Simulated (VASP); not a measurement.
# Be3N2 (P-3m1) in VASP: relaxation of volume and atoms at fixed shape with PBEsol

Aim: the relaxation of volume and atoms at fixed shape of Be3N2 with PBEsol.

All numbers are computed with VASP 6.6.1; they aren't measurements. Logs are shortened: lines on timing, memory, paths and dates and some standing lists are left out, and cuts for length are marked.

## 1. The cell of the first run

The structure is trigonal, space group P-3m1 (No. 164). The conventional cell has a = 2.818 Å, b = 2.818 Å, c = 4.667 Å, α = 90.00°, β = 90.00°, γ = 120.00°. Within 2.7 Å of Be (site symmetry -3m) lie 6 N at 2.01 Å and 6 Be at 2.31 Å. Within 2.2 Å of Be (site symmetry 3m) lie 4 N at 1.69 to 1.85 Å and 3 Be at 2.14 Å. N (site symmetry 3m) has 7 Be at 1.69 to 2.01 Å within 2.2 Å.

## 2. Relaxation of volume and atoms at fixed shape, PBEsol

The input, INCAR:

```
PREC = Accurate ; ENCUT = 600
EDIFF = 1E-7 ; ISMEAR = 0
SIGMA = 0.01 ; LREAL = F
LASPH = T ; NELM = 120
ALGO = Normal ; ISIF = 8
LWAVE = F ; LCHARG = F
GGA = PS ; IBRION = 2
NSW = 80 ; EDIFFG = -0.03
GGA_COMPAT = F ; NELMIN = 4
```

The input, KPOINTS:

```
Automatic mesh
0
Gamma
  9 9 5
```

The input, POSCAR:

```
Be3N2
1.0
    2.8177780000      0.0000000000      0.0000000000
   -1.4088890000      2.4402670000      0.0000000000
    0.0000000000      0.0000000000      4.6670220000
Be N
3 2
Direct
    0.0000000000      0.0000000000      0.0000000000
    0.6666666667      0.3333333333      0.6496330000
    0.3333333333      0.6666666667      0.3503670000
    0.3333333333      0.6666666667      0.7470580000
    0.6666666667      0.3333333333      0.2529420000
```

Potentials or basis: VASP PAW PBE potentials, release 64 (Be, N).

Launch:

```console
cat potpaw_PBE.64/Be/POTCAR potpaw_PBE.64/N/POTCAR > POTCAR
mpirun -np 1 vasp_std > vasp.out
```

OUTCAR:

```text
PREC = Accurate
   ENCUT = 600
   EDIFF = 1E-7
   ISMEAR = 0
   LREAL = F
   LASPH = T
   NELM = 120
   ISIF = 8
   GGA = PS
   IBRION = 2
   NSW = 80
   EDIFFG = -0.03
   NELMIN = 4

 ion  position               nearest neighbor table
   1  0.000  0.000  0.000-   4 2.01   5 2.01   5 2.01   4 2.01   5 2.01   4 2.01   3 2.31   2 2.31
                             3 2.31   2 2.31   3 2.31   2 2.31
   2  0.667  0.333  0.650-   4 1.69   4 1.69   4 1.69   5 1.85   3 2.14   3 2.14   3 2.14   1 2.31
                             1 2.31   1 2.31
   3  0.333  0.667  0.350-   5 1.69   5 1.69   5 1.69   4 1.85   2 2.14   2 2.14   2 2.14   1 2.31
                             1 2.31   1 2.31
   4  0.333  0.667  0.747-   2 1.69   2 1.69   2 1.69   3 1.85   1 2.01   1 2.01   1 2.01
   5  0.667  0.333  0.253-   3 1.69   3 1.69   3 1.69   2 1.85   1 2.01   1 2.01   1 2.01

  LATTYP: Found a hexagonal cell.
 ALAT       =     2.8177780000
 C/A-ratio  =     1.6562773930

  Lattice vectors:

 A1 = (   2.8177780000,   0.0000000000,   0.0000000000)
 A2 = (  -1.4088890000,   2.4402670000,   0.0000000000)
 A3 = (   0.0000000000,   0.0000000000,   4.6670220000)

Analysis of symmetry for initial positions (statically):
=====================================================================
 Subroutine PRICEL returns:
 Original cell was already a primitive cell.

 Routine SETGRP: Setting up the symmetry group for a
 hexagonal supercell.

 Subroutine GETGRP returns: Found 12 space group operations
 (whereof 12 operations were pure point group operations)
 out of a pool of 24 trial point group operations.

The static configuration has the point symmetry D_3d.

Analysis of symmetry for dynamics (positions and initial velocities):
=====================================================================
 Subroutine PRICEL returns:
 Original cell was already a primitive cell.

 Routine SETGRP: Setting up the symmetry group for a
 hexagonal supercell.

 Subroutine GETGRP returns: Found 12 space group operations
 (whereof 12 operations were pure point group operations)
 out of a pool of 24 trial point group operations.

The dynamic configuration has the point symmetry D_3d.

 Subroutine INISYM returns: Found 12 space group operations
 (whereof 12 operations are pure point group operations),
 and found     1 'primitive' translations

----------------------------------------------------------------------------------------

                                     Primitive cell

  volume of cell :      32.0911
[... 117 lines left out ...]
  Fermi-wavevector in a.u.,A,eV,Ry     =   1.298136  2.453121 22.927951  1.685157
  Thomas-Fermi vector in A             =   2.429484
   LORBIT       =      0    0 simple, 1 ext, 2 COOP (PROOUT), +10 PAW based schemes
   GGA     = PS    functional components
   LHFCALC =     F    Hartree Fock is set to
   AEXX    =    0.0000 exact exchange contribution
   IVDW    =     0    specifies the selected vdW correction
   LEPSILON=     F    determine dielectric tensor
   LRPA    =     F    only Hartree local field effects (RPA)
 conjugate gradient relaxation of ions
 non-spin polarized calculation
 Gauss-broadening in eV      SIGMA  =   0.01
  energy-cutoff  :      600.00
  volume of cell :       32.09
 maximum number of plane-waves:      1099
 NGX is ok and might be reduce to    24
   NGX = 11   NGY = 11   NGZ = 19

--------------------------------------- Ionic step        1  -------------------------------------------

 number of electron      15.9999999 magnetization

 Free energy of the ion-electron system (eV)
  ---------------------------------------------------
  ext. energy  EPLUGINS =         0.00000000
  ---------------------------------------------------
  free energy    TOTEN  =       -34.00647872 eV

  energy without entropy =      -34.00647872  energy(sigma->0) =      -34.00647872

------------------------ aborting loop because EDIFF is reached ----------------------------------------

  FORCE on cell =-STRESS in cart. coord.  units (eV):
  Direction    XX          YY          ZZ          XY          YZ          ZX
  --------------------------------------------------------------------------------------
  -------------------------------------------------------------------------------------
  Total       -0.5671725     -0.5671723     -0.6598048      0.0000000      0.0000000     -0.0000000
  in kB      -28.3166435    -28.3166359    -32.9414017      0.0000000      0.0000000     -0.0000000
  external PRESSURE =     -29.8582270 kB  Pullay stress =       0.0000000 kB
[... 104 lines left out ...]
--------------------------------------- Ionic step        4  -------------------------------------------

 number of electron      16.0000001 magnetization

 Free energy of the ion-electron system (eV)
  ---------------------------------------------------
  ext. energy  EPLUGINS =         0.00000000
  ---------------------------------------------------
  free energy    TOTEN  =       -34.01079540 eV

  energy without entropy =      -34.01079540  energy(sigma->0) =      -34.01079540

 E-fermi :   7.2145     XC(G=0): -11.9408

 val. band max:        7.1155783478   @ k =   0.1111   0.0000   0.0000
 cond. band min:      11.2830159513   @ k =   0.0000   0.4444   0.4000
 fundamental gap:      4.1674376035
 Fermi energy:         7.2145149667

 k-point     1 :       0.0000    0.0000    0.0000
  band No.  band energies     occupation
      1     -10.0743      2.00000
      2      -7.4251      2.00000
      3      -1.2570      2.00000
      4       5.6481      2.00000
      5       5.6481      2.00000
      6       6.7800      2.00000
      7       6.7800      2.00000
      8       7.0832      2.00000
      9      13.6058      0.00000
     10      14.3291      0.00000
     11      15.4851      0.00000
     12      15.4851      0.00000
[... 331 lines left out ...]
 k-point    24 :      -0.1111    0.3333    0.2000
  band No.  band energies     occupation
      1      -8.7164      2.00000
      2      -6.9832      2.00000
      3       0.3834      2.00000
      4       1.9572      2.00000
      5       2.7934      2.00000
      6       3.9761      2.00000
      7       5.2504      2.00000
      8       6.3237      2.00000
      9      13.2604      0.00000
     10      15.2722      0.00000
     11      15.6386      0.00000
     12      16.2163      0.00000

 [... further k-points ...]

------------------------ aborting loop because EDIFF is reached ----------------------------------------

  FORCE on cell =-STRESS in cart. coord.  units (eV):
  Direction    XX          YY          ZZ          XY          YZ          ZX
  --------------------------------------------------------------------------------------
  -------------------------------------------------------------------------------------
  Total        0.0767210      0.0767210     -0.1618022      0.0000000     -0.0000000      0.0000000
  in kB        3.8837470      3.8837459     -8.1906994      0.0000000     -0.0000000      0.0000000
  external PRESSURE =      -0.1410688 kB  Pullay stress =       0.0000000 kB
[... 20 lines left out ...]
  FREE ENERGIE OF THE ION-ELECTRON SYSTEM (eV)
  ---------------------------------------------------
  free  energy   TOTEN  =       -34.0107954004 eV

  energy  without entropy=      -34.0107954004  energy(sigma->0) =      -34.01079540

 reached required accuracy - stopping structural energy minimisation
```

CONTCAR:

```text
Be3N2
   1.00000000000000
     2.8048099043976391    0.0000000000000000    0.0000000000000000
    -1.4024049521988196    2.4290363012894254    0.0000000000000000
     0.0000000000000000    0.0000000000000000    4.6455432364230544
  Be              N
     3     2
Direct
     0.0000000000000000    1.0000000000000000    1.0000000000000000
     0.6666666667000030    0.3333333332999970    0.6492214228041407
     0.3333333332999970    0.6666666667000030    0.3507785771958593
     0.3333333332999970    0.6666666667000030    0.7478981432601942
     0.6666666667000030    0.3333333332999970    0.2521018567398058

  0.00000000E+00  0.00000000E+00  0.00000000E+00
  0.00000000E+00  0.00000000E+00  0.00000000E+00
  0.00000000E+00  0.00000000E+00  0.00000000E+00
  0.00000000E+00  0.00000000E+00  0.00000000E+00
  0.00000000E+00  0.00000000E+00  0.00000000E+00
```

It took 46 s on 1 thread of Intel Xeon (Emerald Rapids), shared host; peak memory 0.17 GiB.

What came out:

```
Free energy                           : -34.0108 eV
Relaxed volume                        : 6.33 Å³/atom
Relaxed cell                          : a = 2.805 Å, b = 2.805 Å, c = 4.646 Å, α = 90.00°, β = 90.00°, γ = 120.00°
Space group after relaxing (to 0.1 Å) : P-3m1 (No. 164)
Energy gained by relaxing             : 0.9 meV/atom
Ionic steps                           : 4
Pressure after relaxing               : 0.0 GPa
Largest force after relaxing          : 0.014 eV/Å
Band gap on the k mesh                : 4.17 eV (least direct gap 6.03 eV)
```

Forces in eV/Å, atoms in the order of the input:
```
Be   0.000  0.000  0.000
Be   0.000  0.000  0.005
Be   0.000  0.000 -0.005
N    0.000  0.000 -0.014
N    0.000  0.000  0.014
```

Step by step:
| step | energy change (eV) | largest force (eV/Å) | pressure (GPa) | volume (Å³) |
| --- | --- | --- | --- | --- |
| 1 | 0.0000 | 0.0409 | -2.99 | 32.09 |
| 2 | -0.0039 | 0.0520 | 0.90 | 31.54 |
| 3 | -0.0042 | 0.0496 | 0.07 | 31.65 |
| 4 | -0.0043 | 0.0144 | -0.01 | 31.65 |

Final structure:
```
CELL_PARAMETERS angstrom
2.80481 0.00000 0.00000
-1.40240 2.42904 0.00000
0.00000 0.00000 4.64554
ATOMIC_POSITIONS crystal
Be 0.00000 0.00000 0.00000
Be 0.66667 0.33333 0.64922
Be 0.33333 0.66667 0.35078
N 0.33333 0.66667 0.74790
N 0.66667 0.33333 0.25210
```

Caveat: the PAW data sets were made with another functional, which shifts forces and pressure a little. A k mesh can miss the band edges.
